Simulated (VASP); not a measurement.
# VCo (Pm-3m) in VASP: notebook, part 3 of 3

VASP 6.6.1.

**6. Single point, PBEsol+D3(BJ), collinear spin, ferromagnetic start**

The input, INCAR:

```
  PREC = Accurate
  ENCUT = 520
  EDIFF = 1E-6
  ISMEAR = -1
  SIGMA = 0.1
  LREAL = F
  LASPH = T
  NELM = 150
  ALGO = Normal
  ISIF = 2
  LWAVE = F
  LCHARG = F
  ISPIN = 2
  MAGMOM = 2.2 2.33
  LORBIT = 11
  NUPDOWN = 4.8
  LMAXMIX = 4
  GGA = PS
  IVDW = 12
  NBANDS = 22
```

The input, KPOINTS:

```
Automatic mesh
0
Gamma
  10 10 10
```

The input, POSCAR:

```
VCo
1.0
    2.8904280000      0.0000000000      0.0000000000
    0.0000000000      2.8904280000      0.0000000000
    0.0000000000      0.0000000000      2.8904280000
V Co
1 1
Direct
    0.0000000000      0.0000000000      0.0000000000
    0.5000000000      0.5000000000      0.5000000000
```

Potentials or basis: VASP PAW PBE potentials, release 64 (V_sv, Co).

Started as:

```console
cat potpaw_PBE.64/V_sv/POTCAR potpaw_PBE.64/Co/POTCAR > POTCAR
mpirun -np 1 vasp_std > vasp.out
```

OUTCAR:

```text
PREC = Accurate
   ENCUT = 520
   EDIFF = 1E-6
   ISMEAR = -1
   LREAL = F
   LASPH = T
   NELM = 150
   ISIF = 2
   ISPIN = 2
   LORBIT = 11
   NUPDOWN = 4.8
   GGA = PS
   IVDW = 12
 IVDW          = 12

 ion  position               nearest neighbor table
   1  0.000  0.000  0.000-   2 2.50   2 2.50   2 2.50   2 2.50   2 2.50   2 2.50   2 2.50   2 2.50

   2  0.500  0.500  0.500-   1 2.50   1 2.50   1 2.50   1 2.50   1 2.50   1 2.50   1 2.50   1 2.50

  LATTYP: Found a simple cubic cell.
 ALAT       =     2.8904280000

  Lattice vectors:

 A1 = (   2.8904280000,   0.0000000000,   0.0000000000)
 A2 = (   0.0000000000,   2.8904280000,   0.0000000000)
 A3 = (   0.0000000000,   0.0000000000,   2.8904280000)

Analysis of symmetry for initial positions (statically):
=====================================================================
 Subroutine PRICEL returns:
 Original cell was already a primitive cell.

 Routine SETGRP: Setting up the symmetry group for a
 simple cubic supercell.

 Subroutine GETGRP returns: Found 48 space group operations
 (whereof 48 operations were pure point group operations)
 out of a pool of 48 trial point group operations.

The static configuration has the point symmetry O_h .

Analysis of symmetry for dynamics (positions and initial velocities):
=====================================================================
 Subroutine PRICEL returns:
 Original cell was already a primitive cell.

 Routine SETGRP: Setting up the symmetry group for a
 simple cubic supercell.

 Subroutine GETGRP returns: Found 48 space group operations
 (whereof 48 operations were pure point group operations)
 out of a pool of 48 trial point group operations.

The dynamic configuration has the point symmetry O_h .

Analysis of structural, dynamic, and magnetic symmetry:
=====================================================================
 Subroutine PRICEL returns:
 Original cell was already a primitive cell.

 Routine SETGRP: Setting up the symmetry group for a
 simple cubic supercell.

 Subroutine GETGRP returns: Found 48 space group operations
 (whereof 48 operations were pure point group operations)
 out of a pool of 48 trial point group operations.

The overall configuration has the point symmetry O_h .

 Subroutine INISYM returns: Found 48 space group operations
 (whereof 48 operations are pure point group operations),
 and found     1 'primitive' translations

----------------------------------------------------------------------------------------

                                     Primitive cell

  volume of cell :      24.1483

  direct lattice vectors                    reciprocal lattice vectors
     2.890428000  0.000000000  0.000000000     0.345969524  0.000000000  0.000000000
     0.000000000  2.890428000  0.000000000     0.000000000  0.345969524  0.000000000
     0.000000000  0.000000000  2.890428000     0.000000000  0.000000000  0.345969524

  length of vectors
     2.890428000  2.890428000  2.890428000     0.345969524  0.345969524  0.345969524

  position of ions in fractional coordinates (direct lattice)
     0.000000000  0.000000000  0.000000000
     0.500000000  0.500000000  0.500000000

[... 66 lines left out ...]
 SYSTEM =  unknown system
   PREC   = accura    normal or accurate (medium, high low for compatibility)
   ISTART =      0    job   : 0-new  1-cont  2-samecut
   ICHARG =      2    charge: 1-file 2-atom 10-const
   ISPIN  =      2    spin polarized calculation?
   LNONCOLLINEAR =      F non collinear calculations
   LSORBIT =      F    spin-orbit coupling
   LASPH  =      T    aspherical Exc in radial PAW
   ENCUT  =  520.0 eV  38.22 Ry    6.18 a.u.   5.37  5.37  5.37*2*pi/ulx,y,z
   NELM   =    150;   NELMIN=  2; NELMDL= -5     # of ELM steps
   EDIFF  = 0.1E-05   stopping-criterion for ELM
   LREAL  =      F    real-space projection
   EDIFFG = 0.1E-04   stopping-criterion for IOM
   NSW    =      0    number of steps for IOM
   IBRION =     -1    ionic relax: 0-MD 1-quasi-New 2-CG
   NFREE  =      0    steps in history (QN), initial steepest desc. (CG)
   ISIF   =      2    stress and relaxation
   ISYM   =      2    0-nonsym 1-usesym 2-fastsym
   POTIM  = 0.5000    time-step for ionic-motion
   TEBEG  =    0.0;   TEEND  =   0.0 temperature during run
   PSTRESS=    0.0 pullay stress
   NELECT =      22.0000    total number of electrons
   NUPDOWN=       4.8000    fix difference up-down
   EMIN   =  10.00;   EMAX   =-10.00  energy-range for DOS
   EFERMI =   0.00;   METHOD = LEGACY
   ISMEAR =    -1;   SIGMA  =   0.10  broadening in eV -4-tet -1-fermi 0-gaus
   EFERMI_NEDOS =   21; number of points for ismear=-14 and -15
   IALGO  =     38    algorithm
   IMIX   =      4    mixing-type and parameters
     AMIX     =   0.40;   BMIX     =  1.00
     AMIX_MAG =   1.60;   BMIX_MAG =  1.00
  volume/ion in A,a.u.               =      12.07        81.48
  Fermi-wavevector in a.u.,A,eV,Ry     =   1.587036  2.999064 34.268786  2.518685
  Thomas-Fermi vector in A             =   2.686256
   LORBIT       =     11    0 simple, 1 ext, 2 COOP (PROOUT), +10 PAW based schemes
   GGA     = PS    functional components
   LHFCALC =     F    Hartree Fock is set to
   AEXX    =    0.0000 exact exchange contribution
   IVDW    =    12    specifies the selected vdW correction
   LEPSILON=     F    determine dielectric tensor
   LRPA    =     F    only Hartree local field effects (RPA)
 spin polarized calculation
  energy-cutoff  :      520.00
  volume of cell :       24.15
 maximum number of plane-waves:       672
 NGX is ok and might be reduce to    24
   NGX = 11   NGY = 11   NGZ = 11

 number of electron      22.0000004 magnetization       4.7999456

 Free energy of the ion-electron system (eV)
  ---------------------------------------------------
  ext. energy  EPLUGINS =         0.00000000
  ---------------------------------------------------
  free energy    TOTEN  =       -15.39906045 eV

  energy without entropy =      -15.28078699  energy(sigma->0) =      -15.33992372

 E-fermi :   9.1257     XC(G=0): -13.2484

 val. band max:       11.5734243371   @ k =   0.2000   0.0000   0.0000
 cond. band min:       9.1307845785   @ k =   0.2000   0.1000   0.1000
 fundamental gap:     -2.4426397586
 Fermi energy:        11.6344148000

 spin component 1

 k-point     1 :       0.0000    0.0000    0.0000
  band No.  band energies     occupation
      1     -53.4554      1.00000
      2     -27.3412      1.00000
      3     -27.3412      1.00000
      4     -27.3412      1.00000
      5       1.6050      1.00000
      6       5.2202      1.00000
[... 589 lines left out ...]
     21      28.6776      0.00000
     22      29.0204      0.00000

 [... further k-points ...]

 spin component 2

 k-point     1 :       0.0000    0.0000    0.0000
  band No.  band energies     occupation
      1     -51.4173      1.00000
      2     -25.3139      1.00000
      3     -25.3139      1.00000
      4     -25.3139      1.00000
      5       2.7665      1.00000
      6       7.0826      1.00000
[... 589 lines left out ...]
     21      30.1507      0.00000
     22      30.4079      0.00000

 [... further k-points ...]

------------------------ aborting loop because EDIFF is reached ----------------------------------------

 Edisp (eV)   -1.03710

 E8    (eV) :    -0.7049

  FORCE on cell =-STRESS in cart. coord.  units (eV):
  Direction    XX          YY          ZZ          XY          YZ          ZX
  --------------------------------------------------------------------------------------
  -------------------------------------------------------------------------------------
  Total       2.05895     2.05895     2.05895    -0.00000     0.00000    -0.00000
  in kB     136.60620   136.60620   136.60620    -0.00000     0.00000    -0.00000
  external pressure =      136.61 kB  Pullay stress =        0.00 kB

 VOLUME and BASIS-vectors are now :
 -----------------------------------------------------------------------------
  energy-cutoff  :      520.00
  volume of cell :       24.15
      direct lattice vectors                 reciprocal lattice vectors
     2.890428000  0.000000000  0.000000000     0.345969524  0.000000000  0.000000000
     0.000000000  2.890428000  0.000000000     0.000000000  0.345969524  0.000000000
     0.000000000  0.000000000  2.890428000     0.000000000  0.000000000  0.345969524

 POSITION                                       TOTAL-FORCE (eV/Angst)
 -----------------------------------------------------------------------------------
      0.00000      0.00000      0.00000         0.000000      0.000000      0.000000
      1.44521      1.44521      1.44521         0.000000      0.000000      0.000000
 -----------------------------------------------------------------------------------
    total drift:                                0.000000      0.000000     -0.000000

  FREE ENERGIE OF THE ION-ELECTRON SYSTEM (eV)
  ---------------------------------------------------
  free  energy   TOTEN  =       -16.4361606549 eV

  energy  without entropy=      -16.3178871945  energy(sigma->0) =      -16.37702392

 total charge

# of ion       s       p       d       tot
------------------------------------------
    1        2.307   6.228   3.177  11.711
    2        0.553   0.514   7.214   8.282
--------------------------------------------------
tot          2.860   6.742  10.391  19.993

 magnetization (x)

# of ion       s       p       d       tot
------------------------------------------
    1        0.025   0.089   2.084   2.198
    2        0.040   0.215   1.913   2.168
--------------------------------------------------
tot          0.065   0.303   3.997   4.366
```

stdout:

```text
POSCAR found type information on POSCAR V Co
 POSCAR found :  2 types and       2 ions
 scaLAPACK will be used
 -----------------------------------------------------------------------------
|                                                                             |
|                                                                             |
|     You enforced a specific xc type in the INCAR file but a different       |
|     I HOPE YOU KNOW WHAT YOU ARE DOING!                                     |
|                                                                             |
 -----------------------------------------------------------------------------

 LDA part: xc-table for (Slater+PW92), standard interpolation
 POSCAR, INCAR and KPOINTS ok, starting setup
 FFT: planning ... GRIDC
 FFT: planning ... GRID_SOFT
 FFT: planning ... GRID
 WAVECAR not read
 entering main loop
```

Wall time 84 s (1 thread of AMD EPYC 7R43 (Zen 3), shared host); peak memory 0.15 GiB.

What came out:

| Item | Value |
| --- | --- |
| Free energy | -16.4362 eV |
| Pressure | 13.7 GPa |
| Net moment | 4.80 μB per cell |
| Site moments | V +2.20; Co +2.17 μB |
| Valence electrons inside the program's atomic spheres | V 11.71; Co 8.28 |
| Dispersion energy per atom | -0.519 eV |

Caveat: three body term missing; the cell stands under pressure; the PAW data sets were made with another functional, which shifts forces and pressure a little; the total moment is fixed, so each spin has its own Fermi level and the state may be an excited one.

**7. Overview**

| spin | fixed moment (μB) | pressure (GPa) | moment (μB) |
| --- | --- | --- | --- |
| collinear, zero start | 0.0 | -17.7 | 0.00 |
| collinear, ferromagnetic start | 1.2 | -15.9 | 1.20 |
| collinear, ferromagnetic start | 2.4 | -11.4 | 2.40 |
| collinear, ferromagnetic start | 3.6 | -1.1 | 3.60 |
| collinear, ferromagnetic start | 4.8 | 13.7 | 4.80 |

Alike in all rows: task single point; level PBEsol+D3(BJ); potentials or basis VASP PAW PBE potentials, release 64 (V_sv, Co); cell as given; k mesh 10 × 10 × 10; cutoff (eV) 520; smearing fermi-dirac 0.1 eV.

Caveats: three body term missing; the PAW data sets were made with another functional, which shifts forces and pressure a little; the total moment is fixed, so each spin has its own Fermi level and the state may be an excited one (at least some runs); the cell stands under tension (at least some runs); the total moment is fixed, so each spin has its own Fermi level (at least some runs); the cell stands under pressure (at least some runs).

Total energies depend on the potentials used, so only differences within one code and one set of settings carry meaning.
